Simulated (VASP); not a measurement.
# Na4W8O25 (a cell with a defect) in VASP: single point with LDA

Aim: the single point of Na4W8O25 (a cell with a defect) with LDA.

Program: VASP 6.6.1. These are calculated values, not measurements. Logs are shortened: lines on timing, memory, paths and dates and some standing lists are left out, and cuts for length are marked.

## (1) The cell of the first run

The cell holds a defect, 37 atoms: a = 7.606 Å, b = 8.211 Å, c = 8.293 Å, α = 94.98°, β = 102.94°, γ = 90.41°.

## (2) Single point, LDA

INCAR

```
PREC     = Accurate       # precision mode
ENCUT    = 520            # plane-wave cutoff, eV
EDIFF    = 1E-6           # SCF threshold, eV
ISMEAR   = 0              # smearing method
SIGMA    = 0.01           # smearing width, eV
LREAL    = Auto         
LASPH    = T              # aspherical terms in the spheres
NELM     = 60             # most SCF steps
ALGO     = Normal         # electronic algorithm
ISIF     = 2              # what is computed and relaxed
LWAVE    = F              # write WAVECAR
LCHARG   = F              # write CHGCAR
NELECT   = 288.0        
NBANDS   = 169            # bands
```

KPOINTS

```
Automatic mesh
0
Gamma
  1 1 1
```

POSCAR

```
Na4W8O25
1.0
    7.6061955400     -0.0004700500      0.0115955600
   -0.0588766700      8.2111294800      0.0499971800
   -1.8699953900     -0.7827419400      8.0415861000
Na W O
4 8 25
Direct
    0.3404261886      0.6737821149      0.4085775759
    0.1443678747      0.3159964845      0.5758373998
    0.8752994098      0.6951778731      0.4313836764
    0.6472290378      0.2888084402      0.5830181066
    0.4795072684      0.6176136652      0.8125245808
    0.0188030424      0.3747711523      0.1846703587
    0.4227975244      0.0102313740      0.7780195782
    0.0656962954      0.9738273918      0.1996556506
    0.9768206436      0.6283448638      0.8214207699
    0.5230633717      0.3270019459      0.1460365234
    0.9306014093      0.0302959005      0.8071761075
    0.5610427347      0.9488671672      0.1956765217
    0.4969479914      0.8409424134      0.9924966560
    0.3095125352      1.0063329347      0.2026861037
    0.2181983523      0.6545940120      0.8387371078
    0.3180208522      0.4059991412      0.1892853036
   -0.0028146777      0.4942637736     -0.0044421116
    0.4378413365      0.4839291468      0.6328790548
    0.0866364101      0.5142306560      0.3577457390
    0.3923832364      0.1430085259      0.6250248425
    0.0732198174      0.1985770011      0.3102171337
    0.2069299749      0.0117784288      0.8357383283
    0.0009507470      0.1663187742      0.0111733594
    0.0906702813      0.8447064973      0.3558824387
    0.4174410455      0.8065342209      0.6721352334
    1.0045671614      0.8473898681      1.0045925232
    0.7967295021      1.0030204508      0.1996868681
    0.7178671352      0.6674713612      0.8506712082
    0.7729747285      0.4011034082      0.1881961128
    0.4956998355      0.4767363110     -0.0285835703
    0.9093406247      0.4930001339      0.6450333797
    0.9153721815      0.1591710353      0.6515764446
    0.5783550505      0.1891791263      0.3100006928
    0.6951614011      0.0215089750      0.8313423900
    0.4900883286      0.1582409599     -0.0061703308
    0.5865212245      0.7959507563      0.3293290310
    0.9233055677      0.8199426840      0.6973928352
```

Potentials or basis: VASP PAW LDA potentials, release 64 (Na_pv, W_sv, O).

Command:

```sh
$ cat potpaw_LDA.64/Na_pv/POTCAR potpaw_LDA.64/W_sv/POTCAR potpaw_LDA.64/O/POTCAR > POTCAR
$ mpirun -np 1 vasp_gam > vasp.out
```

OUTCAR:

```text
PREC = Accurate
   ENCUT = 520
   EDIFF = 1E-6
   ISMEAR = 0
   LREAL = Auto
   LASPH = T
   NELM = 60
   ISIF = 2
   NELECT = 288.0

 ion  position               nearest neighbor table
   1  0.340  0.674  0.409-  19 2.26  25 2.30  24 2.35  36 2.36
   2  0.144  0.316  0.576-  21 2.27  20 2.35
   3  0.875  0.695  0.431-  24 2.27  37 2.30  19 2.34  36 2.35
   4  0.647  0.289  0.583-  33 2.28  32 2.29  18 2.34  20 2.38
   5  0.480  0.618  0.813-  18 1.74  28 1.81  30 1.81  25 2.02  15 2.07  13 2.25   7 3.28
   6  0.019  0.375  0.185-  19 1.74  21 1.85  29 1.89  17 1.90  23 2.12  16 2.28   8 3.32
   7  0.423  0.010  0.778-  20 1.72  22 1.81  25 1.82  34 2.02  35 2.04  13 2.33   5 3.28  12 3.47

   8  0.066  0.974  0.200-  24 1.72  26 1.81  14 1.87  21 1.98  27 2.06  23 2.30  11 3.26   6 3.32

   9  0.977  0.628  0.821-  31 1.74  15 1.82  17 1.87  37 1.95  28 2.06  26 2.23  11 3.33
  10  0.523  0.327  0.146-  35 1.77  16 1.79  33 1.82  29 1.94  30 1.96  12 3.17
  11  0.931  0.030  0.807-  32 1.72  34 1.85  37 1.88  23 1.91  22 2.07  26 2.30   8 3.26   9 3.33

  12  0.561  0.949  0.196-  36 1.73  13 1.80  27 1.84  14 1.99  33 2.10  35 2.48  10 3.17   7 3.47

  13  0.497  0.841  0.992-  12 1.80   5 2.25   7 2.33
  14  0.310  0.006  0.203-   8 1.87  12 1.99
  15  0.218  0.655  0.839-   9 1.82   5 2.07
  16  0.318  0.406  0.189-  10 1.79   6 2.28
  17  0.997  0.494  0.996-   9 1.87   6 1.90
  18  0.438  0.484  0.633-   5 1.74   4 2.34
  19  0.087  0.514  0.358-   6 1.74   1 2.26   3 2.34
  20  0.392  0.143  0.625-   7 1.72   2 2.35   4 2.38
  21  0.073  0.199  0.310-   6 1.85   8 1.98   2 2.27
  22  0.207  0.012  0.836-   7 1.81  11 2.07
  23  0.001  0.166  0.011-  11 1.91   6 2.12   8 2.30
  24  0.091  0.845  0.356-   8 1.72   3 2.27   1 2.35
  25  0.417  0.807  0.672-   7 1.82   5 2.02   1 2.30
  26  0.005  0.847  0.005-   8 1.81   9 2.23  11 2.30
  27  0.797  0.003  0.200-  12 1.84   8 2.06
  28  0.718  0.667  0.851-   5 1.81   9 2.06
  29  0.773  0.401  0.188-   6 1.89  10 1.94
  30  0.496  0.477  0.971-   5 1.81  10 1.96
  31  0.909  0.493  0.645-   9 1.74
  32  0.915  0.159  0.652-  11 1.72   4 2.29
  33  0.578  0.189  0.310-  10 1.82  12 2.10   4 2.28
  34  0.695  0.022  0.831-  11 1.85   7 2.02
  35  0.490  0.158  0.994-  10 1.77   7 2.04  12 2.48
  36  0.587  0.796  0.329-  12 1.73   3 2.35   1 2.36
  37  0.923  0.820  0.697-  11 1.88   9 1.95   3 2.30

  LATTYP: Found a triclinic cell.
 ALAT       =     9.9182230279
 B/A-ratio  =     0.7668918486
 C/A-ratio  =     0.8279197541
 COS(alpha) =     0.0072225375
 COS(beta)  =     0.0781665027
 COS(gamma) =     0.5795916092

  Lattice vectors:

 A1 = (  -5.7362001500,   0.7832119900,  -8.0531816600)
 A2 = (  -7.6061955400,   0.0004700500,  -0.0115955600)
 A3 = (  -0.0588766700,   8.2111294800,   0.0499971800)

Analysis of symmetry for initial positions (statically):
=====================================================================
 Subroutine PRICEL returns:
 Original cell was already a primitive cell.

 Routine SETGRP: Setting up the symmetry group for a
 triclinic supercell.

 Subroutine GETGRP returns: Found  1 space group operations
 (whereof  1 operations were pure point group operations)
 out of a pool of  2 trial point group operations.

The static configuration has the point symmetry C_1 .

Analysis of symmetry for dynamics (positions and initial velocities):
=====================================================================
 Subroutine PRICEL returns:
 Original cell was already a primitive cell.

 Routine SETGRP: Setting up the symmetry group for a
 triclinic supercell.

 Subroutine GETGRP returns: Found  1 space group operations
 (whereof  1 operations were pure point group operations)
 out of a pool of  2 trial point group operations.

The dynamic configuration has the point symmetry C_1 .

 Subroutine INISYM returns: Found  1 space group operations
 (whereof  1 operations are pure point group operations),
 and found     1 'primitive' translations

----------------------------------------------------------------------------------------

                                     Primitive cell

  volume of cell :     502.7170

  direct lattice vectors                    reciprocal lattice vectors
     7.606195540 -0.000470050  0.011595560     0.131425115  0.000755827  0.030635247
    -0.058876670  8.211129480  0.049997180    -0.000010536  0.121713727  0.011844770
    -1.869995390 -0.782741940  8.041586100    -0.000189443 -0.000757824  0.124235760

  length of vectors
     7.606204393  8.211492770  8.293170365     0.134950548  0.122288716  0.124238216

  position of ions in fractional coordinates (direct lattice)
     0.340426189  0.673782115  0.408577576
     0.144367875  0.315996484  0.575837400
     0.875299410  0.695177873  0.431383676
     0.647229038  0.288808440  0.583018107
     0.479507268  0.617613665  0.812524581
     0.018803042  0.374771152  0.184670359
[... 29 lines left out ...]
     0.586521224  0.795950756  0.329329031
     0.923305568  0.819942684  0.697392835

  ion indices of the primitive-cell ions
   primitive index   ion index
                 1           1
                 2           2
                 3           3
                 4           4
                 5           5
                 6           6
[... 29 lines left out ...]
                36          36
                37          37

----------------------------------------------------------------------------------------

 KPOINTS: Automatic mesh

Automatic generation of k-mesh.
 Grid dimensions read from file:
 generate k-points for:    1    1    1

 Generating k-lattice:

  Cartesian coordinates                     Fractional coordinates (reciprocal lattice)
     0.131425115  0.000755827  0.030635247     1.000000000 -0.000000000 -0.000000000
    -0.000010536  0.121713727  0.011844770    -0.000000000  1.000000000  0.000000000
    -0.000189443 -0.000757824  0.124235760     0.000000000  0.000000000  1.000000000

  Length of vectors
     0.134950548  0.122288716  0.124238216

  Shift w.r.t. Gamma in fractional coordinates (k-lattice)
     0.000000000  0.000000000  0.000000000

 Subroutine IBZKPT returns following result:
 ===========================================

 Found      1 irreducible k-points:

 Following reciprocal coordinates:
            Coordinates               Weight
  0.000000  0.000000  0.000000      1.000000
   k-points           NKPTS =      1   k-points in BZ     NKDIM =      1   number of bands    NBANDS=    169
   number of dos      NEDOS =    301   number of ions     NIONS =     37
   total plane-waves  NPLWV = 245760
   dimension x,y,z NGX =    60 NGY =   64 NGZ =   64
   dimension x,y,z NGXF=   120 NGYF=  128 NGZF=  128
   ions per type =               4   8  25
   NGX,Y,Z   is equivalent  to a cutoff of  13.11, 12.96, 12.83 a.u.
   NGXF,Y,Z  is equivalent  to a cutoff of  26.23, 25.91, 25.66 a.u.
 SYSTEM =  unknown system
   PREC   = accura    normal or accurate (medium, high low for compatibility)
   ISTART =      0    job   : 0-new  1-cont  2-samecut
   ICHARG =      2    charge: 1-file 2-atom 10-const
   ISPIN  =      1    spin polarized calculation?
   LNONCOLLINEAR =      F non collinear calculations
   LSORBIT =      F    spin-orbit coupling
   LASPH  =      T    aspherical Exc in radial PAW
   ENCUT  =  520.0 eV  38.22 Ry    6.18 a.u.  14.14 15.27 15.42*2*pi/ulx,y,z
   NELM   =     60;   NELMIN=  2; NELMDL= -5     # of ELM steps
   EDIFF  = 0.1E-05   stopping-criterion for ELM
   LREAL  =      T    real-space projection
   EDIFFG = 0.1E-04   stopping-criterion for IOM
   NSW    =      0    number of steps for IOM
   IBRION =     -1    ionic relax: 0-MD 1-quasi-New 2-CG
   NFREE  =      0    steps in history (QN), initial steepest desc. (CG)
   ISIF   =      2    stress and relaxation
   ISYM   =      2    0-nonsym 1-usesym 2-fastsym
   POTIM  = 0.5000    time-step for ionic-motion
   TEBEG  =    0.0;   TEEND  =   0.0 temperature during run
   PSTRESS=    0.0 pullay stress
   NELECT =     288.0000    total number of electrons
   NUPDOWN=      -1.0000    fix difference up-down
   EMIN   =  10.00;   EMAX   =-10.00  energy-range for DOS
   EFERMI =   0.00;   METHOD = LEGACY
   ISMEAR =     0;   SIGMA  =   0.01  broadening in eV -4-tet -1-fermi 0-gaus
   EFERMI_NEDOS =   21; number of points for ismear=-14 and -15
   IALGO  =     38    algorithm
   IMIX   =      4    mixing-type and parameters
     AMIX     =   0.40;   BMIX     =  1.00
     AMIX_MAG =   1.60;   BMIX_MAG =  1.00
  volume/ion in A,a.u.               =      13.59        91.69
  Fermi-wavevector in a.u.,A,eV,Ry     =   1.359663  2.569390 25.152849  1.848682
  Thomas-Fermi vector in A             =   2.486391
   LORBIT       =      0    0 simple, 1 ext, 2 COOP (PROOUT), +10 PAW based schemes
   GGA     = CA    functional components
   LHFCALC =     F    Hartree Fock is set to
   AEXX    =    0.0000 exact exchange contribution
   IVDW    =     0    specifies the selected vdW correction
   LEPSILON=     F    determine dielectric tensor
   LRPA    =     F    only Hartree local field effects (RPA)
 non-spin polarized calculation
 Gauss-broadening in eV      SIGMA  =   0.01
  energy-cutoff  :      520.00
  volume of cell :      502.72
 maximum number of plane-waves:      6771
 NGX is ok and might be reduce to    60
   NGX = 29   NGY = 31   NGZ = 31

 number of electron     288.0000010 magnetization

 Free energy of the ion-electron system (eV)
  ---------------------------------------------------
  ext. energy  EPLUGINS =         0.00000000
  ---------------------------------------------------
  free energy    TOTEN  =      -345.72271102 eV

  energy without entropy =     -345.72271102  energy(sigma->0) =     -345.72271102

 E-fermi :   1.3772     XC(G=0): -10.2965

 val. band max:        1.2489874491   @ k =   0.0000   0.0000   0.0000
 cond. band min:       3.3268443667   @ k =   0.0000   0.0000   0.0000
 fundamental gap:      2.0778569175
 Fermi energy:         1.3771658818

 k-point     1 :       0.0000    0.0000    0.0000
  band No.  band energies     occupation
      1     -73.0242      2.00000
      2     -72.8545      2.00000
      3     -72.6186      2.00000
      4     -72.5911      2.00000
      5     -72.5655      2.00000
      6     -72.5007      2.00000
[... 148 lines left out ...]
    155       5.4900      0.00000
    156       5.5610      0.00000
 [bands above 156 left out]

------------------------ aborting loop because EDIFF is reached ----------------------------------------

  FORCE on cell =-STRESS in cart. coord.  units (eV):
  Direction    XX          YY          ZZ          XY          YZ          ZX
  --------------------------------------------------------------------------------------
  -------------------------------------------------------------------------------------
  Total      -48.1591639     -7.3985741     -5.6369533      1.6503190     -0.8917835      0.0587326
  in kB     -153.4850036    -23.5795242    -17.9651748      5.2596265     -2.8421464      0.1871829
  external PRESSURE =     -65.0099009 kB  Pullay stress =       0.0000000 kB

 VOLUME and BASIS-vectors are now :
 -----------------------------------------------------------------------------
  energy-cutoff  :      520.00
  volume of cell :      502.72
      direct lattice vectors                 reciprocal lattice vectors
     7.606195540 -0.000470050  0.011595560     0.131425115  0.000755827  0.030635247
    -0.058876670  8.211129480  0.049997180    -0.000010536  0.121713727  0.011844770
    -1.869995390 -0.782741940  8.041586100    -0.000189443 -0.000757824  0.124235760

 POSITION                                       TOTAL-FORCE (eV/Angst)
 -----------------------------------------------------------------------------------
      1.78564      5.21254      3.32325         0.004081     -0.004557      0.003377
      0.00267      2.14389      4.64812         0.003956      0.004427     -0.003671
      5.81008      5.37012      3.51392        -0.001032     -0.006084      0.001428
      3.81571      1.91479      4.71033        -0.002055      0.007650     -0.011598
      2.09145      4.43508      6.57043        -0.304732      0.396629      0.223580
     -0.22438      2.93274      1.50400         0.161559     -0.192609     -0.442665
[... 29 lines left out ...]
      3.79849      6.27760      2.69492        -0.011312     -0.518766      0.393891
      5.67045      6.18634      5.65985         0.007895     -0.089508     -0.262061
 -----------------------------------------------------------------------------------
    total drift:                               -0.000555     -0.008090      0.020488

  FREE ENERGIE OF THE ION-ELECTRON SYSTEM (eV)
  ---------------------------------------------------
  free  energy   TOTEN  =      -345.7227110191 eV

  energy  without entropy=     -345.7227110191  energy(sigma->0) =     -345.72271102
```

It took 2.5 min on 1 thread of Intel Xeon Platinum 8259CL at 2.50GHz (Skylake/Cascade Lake), shared host; peak memory 0.4 GiB.

What came out:

```yaml
Free_energy: -345.7227 eV
Largest_force: 0.669 eV/Å
```

Forces on the atoms (eV/Å):
```
Na   0.004 -0.005  0.003
Na   0.004  0.004 -0.004
Na  -0.001 -0.006  0.001
Na  -0.002  0.008 -0.012
W   -0.305  0.397  0.224
W    0.162 -0.193 -0.443
W    0.218 -0.135  0.469
W   -0.142  0.462 -0.163
W   -0.193  0.292  0.360
W    0.202  0.332  0.074
W    0.166 -0.273  0.343
W   -0.171  0.519 -0.019
O   -0.021 -0.199 -0.385
O    0.151  0.047  0.010
O    0.302  0.039  0.029
O   -0.440  0.160  0.084
O   -0.001 -0.030  0.013
O    0.016 -0.349 -0.504
O    0.043  0.349  0.486
O    0.014  0.469 -0.477
O    0.011 -0.127  0.280
O   -0.339 -0.012  0.079
O    0.017  0.121  0.168
O   -0.028 -0.449  0.474
O    0.028 -0.255 -0.285
O   -0.017 -0.230 -0.333
O    0.273  0.074  0.014
O    0.321  0.082  0.069
O   -0.073  0.087  0.044
O   -0.025 -0.164  0.150
O   -0.061 -0.351 -0.511
O    0.059  0.447 -0.463
O    0.017 -0.190  0.327
O   -0.199 -0.016  0.032
O    0.014 -0.296 -0.267
O   -0.011 -0.519  0.394
O    0.008 -0.090 -0.262
```

Levels at points of the mesh, in eV from the Fermi level:
| k point | band 142 | band 143 | band 144 | band 145 | band 146 | band 147 |
| --- | --- | --- | --- | --- | --- | --- |
| (0.00, 0.00, 0.00) | -0.49 | -0.33 | -0.13 | 1.95 | 2.66 | 2.70 |

Caveat: the k points lie up to 0.85 Å⁻¹ apart, too coarse for converged energies, forces and pressures; the cell carries a net charge on a neutralising background, which shifts energy and pressure; the cell is charged against a uniform background, so pressure and absolute levels hang on convention; spin-orbit coupling is left out, which moves the levels of the heavy elements.
